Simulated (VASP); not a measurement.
# CaZn3 (Pm-3m) in VASP: further runs

Runs on CaZn3. Level: PBEsol. Tasks: single point.

Everything below comes from runs of VASP 6.6.1. Logs are shortened: lines on timing, memory, paths and dates and some standing lists are left out, and cuts for length are marked.

### 1 The cell of the first run

It takes space group Pm-3m (No. 221, cubic). Conventional cell: a = 4.261 Å, b = 4.261 Å, c = 4.261 Å, α = 90.00°, β = 90.00°, γ = 90.00°. Ca (site symmetry m-3m) has 12 Zn at 3.01 Å within 4.0 Å. Within 4.0 Å of Zn (site symmetry 4/mmm) lie 4 Ca at 3.01 Å and 8 Zn at 3.01 Å.

### 2 Single point, PBEsol

INCAR

```
SYSTEM = CaZn3
PREC = Accurate
ENCUT = 520
EDIFF = 1E-7
ISMEAR = 1
SIGMA = 0.15
LREAL = .False.
LASPH = .True.
NELM = 80
ALGO = Normal
ISIF = 2
LWAVE = .False.
LCHARG = .True.
GGA = PS
LELF = .True.
LVHAR = .True.
NBANDS = 31
```

KPOINTS

```
Automatic mesh
0
Gamma
  5 5 5
  0 0 0
```

POSCAR

```
CaZn3
1.0
    4.2613500069      0.0000000000      0.0000000000
    0.0000000000      4.2613500069      0.0000000000
    0.0000000000      0.0000000000      4.2613500069
Ca Zn
1 3
Direct
    0.0000000000      0.0000000000      0.0000000000
    0.5000000000      0.5000000000      0.0000000000
    0.5000000000      0.0000000000      0.5000000000
    0.0000000000      0.5000000000      0.5000000000
```

Potentials or basis: VASP PAW PBE potentials, release 64 (Ca_sv, Zn).

The run is started by

```sh
cat potpaw_PBE.64/Ca_sv/POTCAR potpaw_PBE.64/Zn/POTCAR > POTCAR
mpirun -np 1 vasp_std > vasp.out
```

OUTCAR:

```text
SYSTEM = CaZn3
   PREC = Accurate
   ENCUT = 520
   EDIFF = 1E-7
   ISMEAR = 1
   LREAL = .False.
   LASPH = .True.
   NELM = 80
   ISIF = 2
   GGA = PS

 ion  position               nearest neighbor table
   1  0.000  0.000  0.000-   2 3.01   3 3.01   4 3.01   3 3.01   4 3.01   2 3.01   4 3.01   4 3.01
                             2 3.01   3 3.01   3 3.01   2 3.01
   2  0.500  0.500  0.000-   1 3.01   3 3.01   4 3.01   3 3.01   4 3.01   1 3.01   3 3.01   3 3.01
                             1 3.01   4 3.01   4 3.01   1 3.01
   3  0.500  0.000  0.500-   1 3.01   2 3.01   4 3.01   1 3.01   2 3.01   2 3.01   4 3.01   2 3.01
                             1 3.01   4 3.01   1 3.01   4 3.01
   4  0.000  0.500  0.500-   1 3.01   2 3.01   3 3.01   1 3.01   2 3.01   1 3.01   3 3.01   1 3.01
                             2 3.01   3 3.01   2 3.01   3 3.01

  LATTYP: Found a simple cubic cell.
 ALAT       =     4.2613500069

  Lattice vectors:

 A1 = (   4.2613500069,   0.0000000000,   0.0000000000)
 A2 = (   0.0000000000,   4.2613500069,   0.0000000000)
 A3 = (   0.0000000000,   0.0000000000,   4.2613500069)

Analysis of symmetry for initial positions (statically):
=====================================================================
 Subroutine PRICEL returns:
 Original cell was already a primitive cell.

 Routine SETGRP: Setting up the symmetry group for a
 simple cubic supercell.

 Subroutine GETGRP returns: Found 48 space group operations
 (whereof 48 operations were pure point group operations)
 out of a pool of 48 trial point group operations.

The static configuration has the point symmetry O_h .

Analysis of symmetry for dynamics (positions and initial velocities):
=====================================================================
 Subroutine PRICEL returns:
 Original cell was already a primitive cell.

 Routine SETGRP: Setting up the symmetry group for a
 simple cubic supercell.

 Subroutine GETGRP returns: Found 48 space group operations
 (whereof 48 operations were pure point group operations)
 out of a pool of 48 trial point group operations.

The dynamic configuration has the point symmetry O_h .

 Subroutine INISYM returns: Found 48 space group operations
 (whereof 48 operations are pure point group operations),
 and found     1 'primitive' translations

----------------------------------------------------------------------------------------

                                     Primitive cell

  volume of cell :      77.3823

  direct lattice vectors                    reciprocal lattice vectors
     4.261350007  0.000000000  0.000000000     0.234667417  0.000000000  0.000000000
     0.000000000  4.261350007  0.000000000     0.000000000  0.234667417  0.000000000
     0.000000000  0.000000000  4.261350007     0.000000000  0.000000000  0.234667417

  length of vectors
     4.261350007  4.261350007  4.261350007     0.234667417  0.234667417  0.234667417

  position of ions in fractional coordinates (direct lattice)
     0.000000000  0.000000000  0.000000000
     0.500000000  0.500000000  0.000000000
     0.500000000  0.000000000  0.500000000
     0.000000000  0.500000000  0.500000000

  ion indices of the primitive-cell ions
   primitive index   ion index
                 1           1
                 2           2
                 3           3
                 4           4

----------------------------------------------------------------------------------------

 KPOINTS: Automatic mesh

Automatic generation of k-mesh.
 Grid dimensions read from file:
 generate k-points for:    5    5    5

 Generating k-lattice:

  Cartesian coordinates                     Fractional coordinates (reciprocal lattice)
     0.046933483  0.000000000  0.000000000     0.200000000  0.000000000  0.000000000
     0.000000000  0.046933483  0.000000000     0.000000000  0.200000000  0.000000000
     0.000000000  0.000000000  0.046933483     0.000000000  0.000000000  0.200000000

  Length of vectors
     0.046933483  0.046933483  0.046933483

  Shift w.r.t. Gamma in fractional coordinates (k-lattice)
     0.000000000  0.000000000  0.000000000

 Subroutine IBZKPT returns following result:
 ===========================================

 Found     10 irreducible k-points:

 Following reciprocal coordinates:
            Coordinates               Weight
  0.000000  0.000000  0.000000      1.000000
  0.200000  0.000000  0.000000      6.000000
  0.400000  0.000000  0.000000      6.000000
  0.200000  0.200000  0.000000     12.000000
  0.400000  0.200000  0.000000     24.000000
  0.400000  0.400000  0.000000     12.000000
  0.200000  0.200000  0.200000      8.000000
  0.400000  0.200000  0.200000     24.000000
  0.400000  0.400000  0.200000     24.000000
  0.400000  0.400000  0.400000      8.000000
   k-points           NKPTS =     10   k-points in BZ     NKDIM =     10   number of bands    NBANDS=     31
   number of dos      NEDOS =    301   number of ions     NIONS =      4
   total plane-waves  NPLWV =  32768
   dimension x,y,z NGX =    32 NGY =   32 NGZ =   32
   dimension x,y,z NGXF=    64 NGYF=   64 NGZF=   64
   ions per type =               1   3
   NGX,Y,Z   is equivalent  to a cutoff of  12.48, 12.48, 12.48 a.u.
   NGXF,Y,Z  is equivalent  to a cutoff of  24.97, 24.97, 24.97 a.u.
 SYSTEM =  CaZn3
   PREC   = accura    normal or accurate (medium, high low for compatibility)
   ISTART =      0    job   : 0-new  1-cont  2-samecut
   ICHARG =      2    charge: 1-file 2-atom 10-const
   ISPIN  =      1    spin polarized calculation?
   LNONCOLLINEAR =      F non collinear calculations
   LSORBIT =      F    spin-orbit coupling
   LASPH  =      T    aspherical Exc in radial PAW
   ENCUT  =  520.0 eV  38.22 Ry    6.18 a.u.   7.92  7.92  7.92*2*pi/ulx,y,z
   NELM   =     80;   NELMIN=  2; NELMDL= -5     # of ELM steps
   EDIFF  = 0.1E-06   stopping-criterion for ELM
   LREAL  =      F    real-space projection
   EDIFFG = 0.1E-05   stopping-criterion for IOM
   NSW    =      0    number of steps for IOM
   IBRION =     -1    ionic relax: 0-MD 1-quasi-New 2-CG
   NFREE  =      0    steps in history (QN), initial steepest desc. (CG)
   ISIF   =      2    stress and relaxation
   ISYM   =      2    0-nonsym 1-usesym 2-fastsym
   POTIM  = 0.5000    time-step for ionic-motion
   TEBEG  =    0.0;   TEEND  =   0.0 temperature during run
   PSTRESS=    0.0 pullay stress
   NELECT =      46.0000    total number of electrons
   NUPDOWN=      -1.0000    fix difference up-down
   EMIN   =  10.00;   EMAX   =-10.00  energy-range for DOS
   EFERMI =   0.00;   METHOD = LEGACY
   ISMEAR =     1;   SIGMA  =   0.15  broadening in eV -4-tet -1-fermi 0-gaus
   EFERMI_NEDOS =   21; number of points for ismear=-14 and -15
   IALGO  =     38    algorithm
   IMIX   =      4    mixing-type and parameters
     AMIX     =   0.40;   BMIX     =  1.00
     AMIX_MAG =   1.60;   BMIX_MAG =  1.00
  volume/ion in A,a.u.               =      19.35       130.55
  Fermi-wavevector in a.u.,A,eV,Ry     =   1.376513  2.601232 25.780147  1.894787
  Thomas-Fermi vector in A             =   2.501751
   LORBIT       =      0    0 simple, 1 ext, 2 COOP (PROOUT), +10 PAW based schemes
   GGA     = PS    functional components
   LHFCALC =     F    Hartree Fock is set to
   AEXX    =    0.0000 exact exchange contribution
   IVDW    =     0    specifies the selected vdW correction
   LEPSILON=     F    determine dielectric tensor
   LRPA    =     F    only Hartree local field effects (RPA)
 non-spin polarized calculation
 Methfessel and Paxton  Order N= 1 SIGMA  =   0.15
  energy-cutoff  :      520.00
  volume of cell :       77.38
 maximum number of plane-waves:      2103
 NGX is ok and might be reduce to    32
   NGX = 15   NGY = 15   NGZ = 15

 number of electron      46.0000110 magnetization

 Free energy of the ion-electron system (eV)
  ---------------------------------------------------
  ext. energy  EPLUGINS =         0.00000000
  ---------------------------------------------------
  free energy    TOTEN  =        -7.12061159 eV

  energy without entropy =       -7.12022879  energy(sigma->0) =       -7.12048399

 E-fermi :   2.6627     XC(G=0): -10.5657

 val. band max:        2.5297632833   @ k =   0.4000   0.4000   0.4000
 cond. band min:       2.7068819666   @ k =   0.4000   0.2000   0.2000
 fundamental gap:      0.1771186833
 Fermi energy:         2.6626829067

 k-point     1 :       0.0000    0.0000    0.0000
  band No.  band energies     occupation
      1     -37.8111      2.00000
      2     -18.9682      2.00000
      3     -18.9682      2.00000
      4     -18.9682      2.00000
      5      -5.5395      2.00000
      6      -4.8611      2.00000
[... 23 lines left out ...]
     30       8.5126      0.00000
     31       8.5126      0.00000

 k-point     2 :       0.2000    0.0000    0.0000
  band No.  band energies     occupation
      1     -37.8104      2.00000
      2     -18.9872      2.00000
      3     -18.9674      2.00000
      4     -18.9674      2.00000
      5      -5.2037      2.00000
      6      -4.8224      2.00000
[... 23 lines left out ...]
     30       8.1682      0.00000
     31       9.4070      0.00000

 k-point     3 :       0.4000    0.0000    0.0000
  band No.  band energies     occupation
      1     -37.8092      2.00000
      2     -19.0176      2.00000
      3     -18.9662      2.00000
      4     -18.9662      2.00000
      5      -4.7826      2.00000
      6      -4.7730      2.00000
[... 23 lines left out ...]
     30       7.7655      0.00000
     31       8.9901      0.00000

 k-point     4 :       0.2000    0.2000    0.0000
  band No.  band energies     occupation
      1     -37.8097      2.00000
      2     -18.9872      2.00000
      3     -18.9840      2.00000
      4     -18.9666      2.00000
      5      -4.9474      2.00000
      6      -4.7919      2.00000
[... 159 lines left out ...]
     30       7.4890      0.00000
     31       9.2437      0.00000

 k-point     9 :       0.4000    0.4000    0.2000
  band No.  band energies     occupation
      1     -37.8068      2.00000
      2     -19.0076      2.00000
      3     -19.0064      2.00000
      4     -18.9786      2.00000
      5      -4.7786      2.00000
      6      -4.7294      2.00000
[... 23 lines left out ...]
     30       8.3841      0.00000
     31       8.5419      0.00000

 k-point    10 :       0.4000    0.4000    0.4000
  band No.  band energies     occupation
      1     -37.8059      2.00000
      2     -19.0034      2.00000
      3     -19.0017      2.00000
      4     -19.0017      2.00000
      5      -4.8375      2.00000
      6      -4.8168      2.00000
[... 23 lines left out ...]
     30       8.5721      0.00000
     31       8.5721      0.00000

------------------------ aborting loop because EDIFF is reached ----------------------------------------

  FORCE on cell =-STRESS in cart. coord.  units (eV):
  Direction    XX          YY          ZZ          XY          YZ          ZX
  --------------------------------------------------------------------------------------
  -------------------------------------------------------------------------------------
  Total       -0.3454381     -0.3454381     -0.3454381      0.0000000      0.0000000      0.0000000
  in kB       -7.1521927     -7.1521927     -7.1521927      0.0000000      0.0000000      0.0000000
  external PRESSURE =      -7.1521927 kB  Pullay stress =       0.0000000 kB

 VOLUME and BASIS-vectors are now :
 -----------------------------------------------------------------------------
  energy-cutoff  :      520.00
  volume of cell :       77.38
      direct lattice vectors                 reciprocal lattice vectors
     4.261350007  0.000000000  0.000000000     0.234667417  0.000000000  0.000000000
     0.000000000  4.261350007  0.000000000     0.000000000  0.234667417  0.000000000
     0.000000000  0.000000000  4.261350007     0.000000000  0.000000000  0.234667417

 POSITION                                       TOTAL-FORCE (eV/Angst)
 -----------------------------------------------------------------------------------
      0.00000      0.00000      0.00000         0.000000      0.000000      0.000000
      2.13068      2.13068      0.00000         0.000000      0.000000      0.000000
      2.13068      0.00000      2.13068         0.000000      0.000000      0.000000
      0.00000      2.13068      2.13068         0.000000      0.000000      0.000000
 -----------------------------------------------------------------------------------
    total drift:                                0.000000     -0.000000     -0.000000

  FREE ENERGIE OF THE ION-ELECTRON SYSTEM (eV)
  ---------------------------------------------------
  free  energy   TOTEN  =        -7.1206115945 eV

  energy  without entropy=       -7.1202287925  energy(sigma->0) =       -7.12048399
```

Run time: 18 s. Hardware: 1 thread of Intel Xeon Platinum 8259CL at 2.50GHz (Skylake/Cascade Lake), shared host; peak memory 0.17 GiB.

Results:

```yaml
Free_energy: -7.1206 eV
Pressure: -0.7 GPa
Band_gap_on_the_k_mesh: zero (bands 23 and 24 overlap by 1.12 eV)
```

Levels at points of the mesh, in eV from the Fermi level:
```
           k point  band 18  band 19  band 20  band 21  band 22  band 23  band 24  band 25  band 26  band 27
(0.00, 0.00, 0.00)    -6.76    -6.76    -6.76    -0.73    -0.73     0.11     0.11     0.11     3.85     3.85
```

Caveat: the PAW data sets were made with another functional, which shifts forces and pressure a little.

(Part 1 of 3 ends here.)
